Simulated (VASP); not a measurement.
# GdCo2B2 (I4/mmm) in VASP: single point with LDA+U

Aim: the single point of GdCo2B2 with LDA+U.

All numbers are computed with VASP 6.6.1; they aren't measurements. Logs are shortened: lines on timing, memory, paths and dates and some standing lists are left out, and cuts for length are marked.

## (1) The cell of the first run

It takes space group I4/mmm (No. 139, tetragonal). The conventional cell has a = 3.430 Å, b = 3.430 Å, c = 9.158 Å, α = 90.00°, β = 90.00°, γ = 90.00°. Gd (site symmetry 4/mmm) has 10 B at 2.68 to 3.43 Å and 8 Co at 2.86 Å and 4 Gd at 3.43 Å within 3.5 Å. Co (site symmetry -4m2) has 4 B at 2.06 Å and 4 Co at 2.43 Å within 2.7 Å. B (site symmetry 4mm) has 4 Co at 2.06 Å and 1 B at 2.29 Å and 4 Gd at 2.68 Å within 2.7 Å.

## (2) Single point, LDA+U, collinear spin, ferrimagnetic start

File INCAR:

```
SYSTEM = GdCo2B2
  PREC = Accurate
  ENCUT = 520
  EDIFF = 1E-6
  ISMEAR = -1
  SIGMA = 0.1
  LREAL = .FALSE.
  LASPH = .TRUE.
  NELM = 150
  ALGO = Normal
  ISIF = 2
  LWAVE = .FALSE.
  LCHARG = .FALSE.
  ISPIN = 2
  MAGMOM = 7.69 -0.04 -0.04 0 0
  LORBIT = 11
  LMAXMIX = 6
  LDAU = .TRUE.
  LDAUTYPE = 2
  LDAUL = 3 -1 -1
  LDAUU = 6 0 0
  LDAUJ = 0 0 0
  LDAUPRINT = 1
  GGA = CA
  NBANDS = 33
  KPAR = 4
```

File KPOINTS:

```
regular mesh
0
G
  16 16 16
  0 0 0
```

File POSCAR:

```
GdCo2B2
1.0
   -1.7150400000      1.7150400000      4.5792000000
    1.7150400000     -1.7150400000      4.5792000000
    1.7150400000      1.7150400000     -4.5792000000
Gd Co B
1 2 2
Direct
    0.0000000000      0.0000000000      0.0000000000
    0.7500000000      0.2500000000      0.5000000000
    0.2500000000      0.7500000000      0.5000000000
    0.3750000000      0.3750000000      0.0000000000
    0.6250000000      0.6250000000      0.0000000000
```

Potentials or basis: VASP PAW PBE potentials, release 64 (Gd, Co, B).

On the command line:

```
> cat potpaw_PBE.64/Gd/POTCAR potpaw_PBE.64/Co/POTCAR potpaw_PBE.64/B/POTCAR > POTCAR
> mpirun -np 4 vasp_std > vasp.out
```

OUTCAR:

```text
SYSTEM = GdCo2B2
   PREC = Accurate
   ENCUT = 520
   EDIFF = 1E-6
   ISMEAR = -1
   LREAL = .FALSE.
   LASPH = .TRUE.
   NELM = 150
   ISIF = 2
   ISPIN = 2
   LORBIT = 11
   GGA = CA

 ion  position               nearest neighbor table
   1  0.000  0.000  0.000-   5 2.68   5 2.68   4 2.68   4 2.68   5 2.68   5 2.68   4 2.68   4 2.68
                             2 2.86   3 2.86   2 2.86   3 2.86   2 2.86   2 2.86   3 2.86   3 2.86
   2  0.750  0.250  0.500-   4 2.06   5 2.06   4 2.06   5 2.06   3 2.43   3 2.43   3 2.43   3 2.43
                             1 2.86   1 2.86   1 2.86   1 2.86
   3  0.250  0.750  0.500-   4 2.06   5 2.06   4 2.06   5 2.06   2 2.43   2 2.43   2 2.43   2 2.43
                             1 2.86   1 2.86   1 2.86   1 2.86
   4  0.375  0.375  0.000-   2 2.06   3 2.06   3 2.06   2 2.06   1 2.68   1 2.68   1 2.68   1 2.68

   5  0.625  0.625  0.000-   3 2.06   2 2.06   2 2.06   3 2.06   1 2.68   1 2.68   1 2.68   1 2.68

  LATTYP: Found a body centered tetragonal cell.
 ALAT       =     3.4300800000
 C/A-ratio  =     2.6700251889

  Lattice vectors:

 A1 = (  -1.7150400000,   1.7150400000,   4.5792000000)
 A2 = (   1.7150400000,  -1.7150400000,   4.5792000000)
 A3 = (   1.7150400000,   1.7150400000,  -4.5792000000)

Analysis of symmetry for initial positions (statically):
=====================================================================
 Subroutine PRICEL returns:
 Original cell was already a primitive cell.

 Routine SETGRP: Setting up the symmetry group for a
 body centered tetragonal supercell.

 Subroutine GETGRP returns: Found 16 space group operations
 (whereof 16 operations were pure point group operations)
 out of a pool of 16 trial point group operations.

The static configuration has the point symmetry D_4h.

Analysis of symmetry for dynamics (positions and initial velocities):
=====================================================================
[... 206 lines left out ...]
  o =  0.9889  v =  0.6051  0.0000 -0.7961 -0.0000  0.0000 -0.0000  0.0000  0.0000  0.0000  0.0000  0.0000  0.0000  0.0000  0.0000      0.0000  0.0000  0.0000  0.0000  0.0000  0.0000  0.0000  0.0000  0.0000  0.0000  0.0000  0.0000  0.0000  0.0000
  o =  0.9893  v = -0.0002  0.0000 -0.0001  0.0000  0.6051  0.0000 -0.7961  0.0000  0.0000  0.0000  0.0000  0.0000  0.0000  0.0000      0.0000  0.0000  0.0000  0.0000  0.0000  0.0000  0.0000  0.0000  0.0000  0.0000  0.0000  0.0000  0.0000  0.0000
  o =  0.9893  v = -0.7961  0.0000 -0.6051  0.0000 -0.0001  0.0000  0.0002  0.0000  0.0000  0.0000  0.0000  0.0000  0.0000  0.0000      0.0000  0.0000  0.0000  0.0000  0.0000  0.0000  0.0000  0.0000  0.0000  0.0000  0.0000  0.0000  0.0000  0.0000
  o =  0.9901  v = -0.0000 -1.0000 -0.0000 -0.0000  0.0000  0.0000 -0.0000  0.0000  0.0000  0.0000  0.0000  0.0000  0.0000  0.0000      0.0000  0.0000  0.0000  0.0000  0.0000  0.0000  0.0000  0.0000  0.0000  0.0000  0.0000  0.0000  0.0000  0.0000
  o =  0.9909  v =  0.0000 -0.0000 -0.0000  1.0000  0.0000 -0.0000  0.0000  0.0000  0.0000  0.0000  0.0000  0.0000  0.0000  0.0000      0.0000  0.0000  0.0000  0.0000  0.0000  0.0000  0.0000  0.0000  0.0000  0.0000  0.0000  0.0000  0.0000  0.0000

 number of electron      42.0000006 magnetization       7.1140887

 Free energy of the ion-electron system (eV)
  ---------------------------------------------------
  ext. energy  EPLUGINS =         0.00000000
  ---------------------------------------------------
  free energy    TOTEN  =       -44.99157537 eV

  energy without entropy =      -44.90610772  energy(sigma->0) =      -44.94884155

 E-fermi :   7.4979     XC(G=0): -13.1636

 val. band max:        7.4978522490   @ k =   0.3125   0.2500   0.0625
 cond. band min:       7.4997954913   @ k =  -0.3125  -0.3125   0.3125
 fundamental gap:      0.0019432422
 Fermi energy:         7.4978942149

 spin component 1

 k-point     1 :       0.0000    0.0000    0.0000
  band No.  band energies     occupation
      1     -36.1642      1.00000
      2     -13.8957      1.00000
      3     -13.6175      1.00000
      4     -13.6175      1.00000
      5      -2.8746      1.00000
      6       0.6916      1.00000
[... 1721 lines left out ...]
     32      14.9199      0.00000
     33      16.7049      0.00000

 [... further k-points ...]
[... 5 lines left out ...]
  --------------------------------------------------------------------------------------
  -------------------------------------------------------------------------------------
  Total        1.9690181      1.9690181     -1.2607128      0.0000000     -0.0000000      0.0000000
  in kB       58.5547580     58.5547580    -37.4911402      0.0000000     -0.0000000      0.0000000
  external PRESSURE =      26.5394586 kB  Pullay stress =       0.0000000 kB

 VOLUME and BASIS-vectors are now :
 -----------------------------------------------------------------------------
  energy-cutoff  :      520.00
  volume of cell :       53.88
      direct lattice vectors                 reciprocal lattice vectors
    -1.715040000  1.715040000  4.579200000     0.000000000  0.291538390  0.109189378
     1.715040000 -1.715040000  4.579200000     0.291538390  0.000000000  0.109189378
     1.715040000  1.715040000 -4.579200000     0.291538390  0.291538390  0.000000000

 POSITION                                       TOTAL-FORCE (eV/Angst)
 -----------------------------------------------------------------------------------
      0.00000      0.00000      0.00000         0.000000      0.000000     -0.000000
      0.00000      1.71504      2.28960         0.000000      0.000000     -0.000000
      1.71504      0.00000      2.28960         0.000000      0.000000     -0.000000
      0.00000      0.00000      3.43440        -0.000000     -0.000000     -1.354636
      0.00000      0.00000      5.72400         0.000000      0.000000      1.354636
 -----------------------------------------------------------------------------------
    total drift:                               -0.000000     -0.000000     -0.000000

  FREE ENERGIE OF THE ION-ELECTRON SYSTEM (eV)
  ---------------------------------------------------
  free  energy   TOTEN  =       -44.9915753718 eV

  energy  without entropy=      -44.9061077234  energy(sigma->0) =      -44.94884155

 total charge

# of ion       s       p       d       f       tot
--------------------------------------------------
    1        2.050   5.628   0.699   6.963  15.341
    2        0.531   0.693   7.455   0.000   8.679
    3        0.531   0.693   7.455   0.000   8.679
    4        0.704   1.091   0.000   0.000   1.795
    5        0.704   1.091   0.000   0.000   1.795
--------------------------------------------------
tot          4.519   9.196  15.610   6.963  36.288

 magnetization (x)

# of ion       s       p       d       f       tot
--------------------------------------------------
    1        0.001  -0.052   0.090   6.876   6.915
    2       -0.002   0.009  -0.036   0.000  -0.030
    3       -0.002   0.009  -0.036   0.000  -0.030
    4       -0.005   0.001   0.000   0.000  -0.004
    5       -0.005   0.001   0.000   0.000  -0.004
--------------------------------------------------
tot         -0.014  -0.032   0.018   6.876   6.848
```

stdout:

```text
POSCAR found type information on POSCAR GdCoB
 POSCAR found :  3 types and       5 ions
 scaLAPACK will be used
 -----------------------------------------------------------------------------
|                                                                             |
|                                                                             |
|     You enforced a specific xc type in the INCAR file but a different       |
|     I HOPE YOU KNOW WHAT YOU ARE DOING!                                     |
|                                                                             |
 -----------------------------------------------------------------------------

 LDA part: xc-table for (Slater(with rela. corr.)+CA(PZ))
 , standard interpolation
 POSCAR, INCAR and KPOINTS ok, starting setup
 FFT: planning ... GRIDC
 FFT: planning ... GRID_SOFT
 FFT: planning ... GRID
 WAVECAR not read
 entering main loop
```

Run time: 22 min. Hardware: 4 MPI ranks of AMD EPYC 7R43 (Zen 3), shared host; peak memory 0.99 GiB.

Results:

* Free energy: -44.9916 eV
* Pressure: 2.7 GPa
* Largest force: 1.355 eV/Å
* Net moment: 7.11 μB per cell
* Site moments: Gd +6.92; Co -0.03; B -0.00 μB
* Valence electrons inside the program's atomic spheres: Gd 15.34; Co 8.68; B 1.79

Forces in eV/Å, atoms in the order of the input:
```
Gd   0.000  0.000  0.000
Co   0.000  0.000  0.000
Co   0.000  0.000  0.000
B    0.000  0.000 -1.355
B    0.000  0.000  1.355
```

Stress tensor (GPa, compression positive):
```
 5.86  0.00  0.00
 0.00  5.86  0.00
 0.00  0.00 -3.75
```

Eigenvalues of the final occupation matrices:
```
    site  spin  trace                         eigenvalues
site 1 f     1   6.93  0.99 0.99 0.99 0.99 0.99 0.99 0.99
site 1 f     2   0.04  0.00 0.00 0.01 0.01 0.01 0.01 0.01
```

Caveat: the PAW data sets were made with another functional, which shifts forces and pressure a little; spin-orbit coupling is left out, which moves the levels of the heavy elements. The state reached can hang on the start; a lower one may exist.
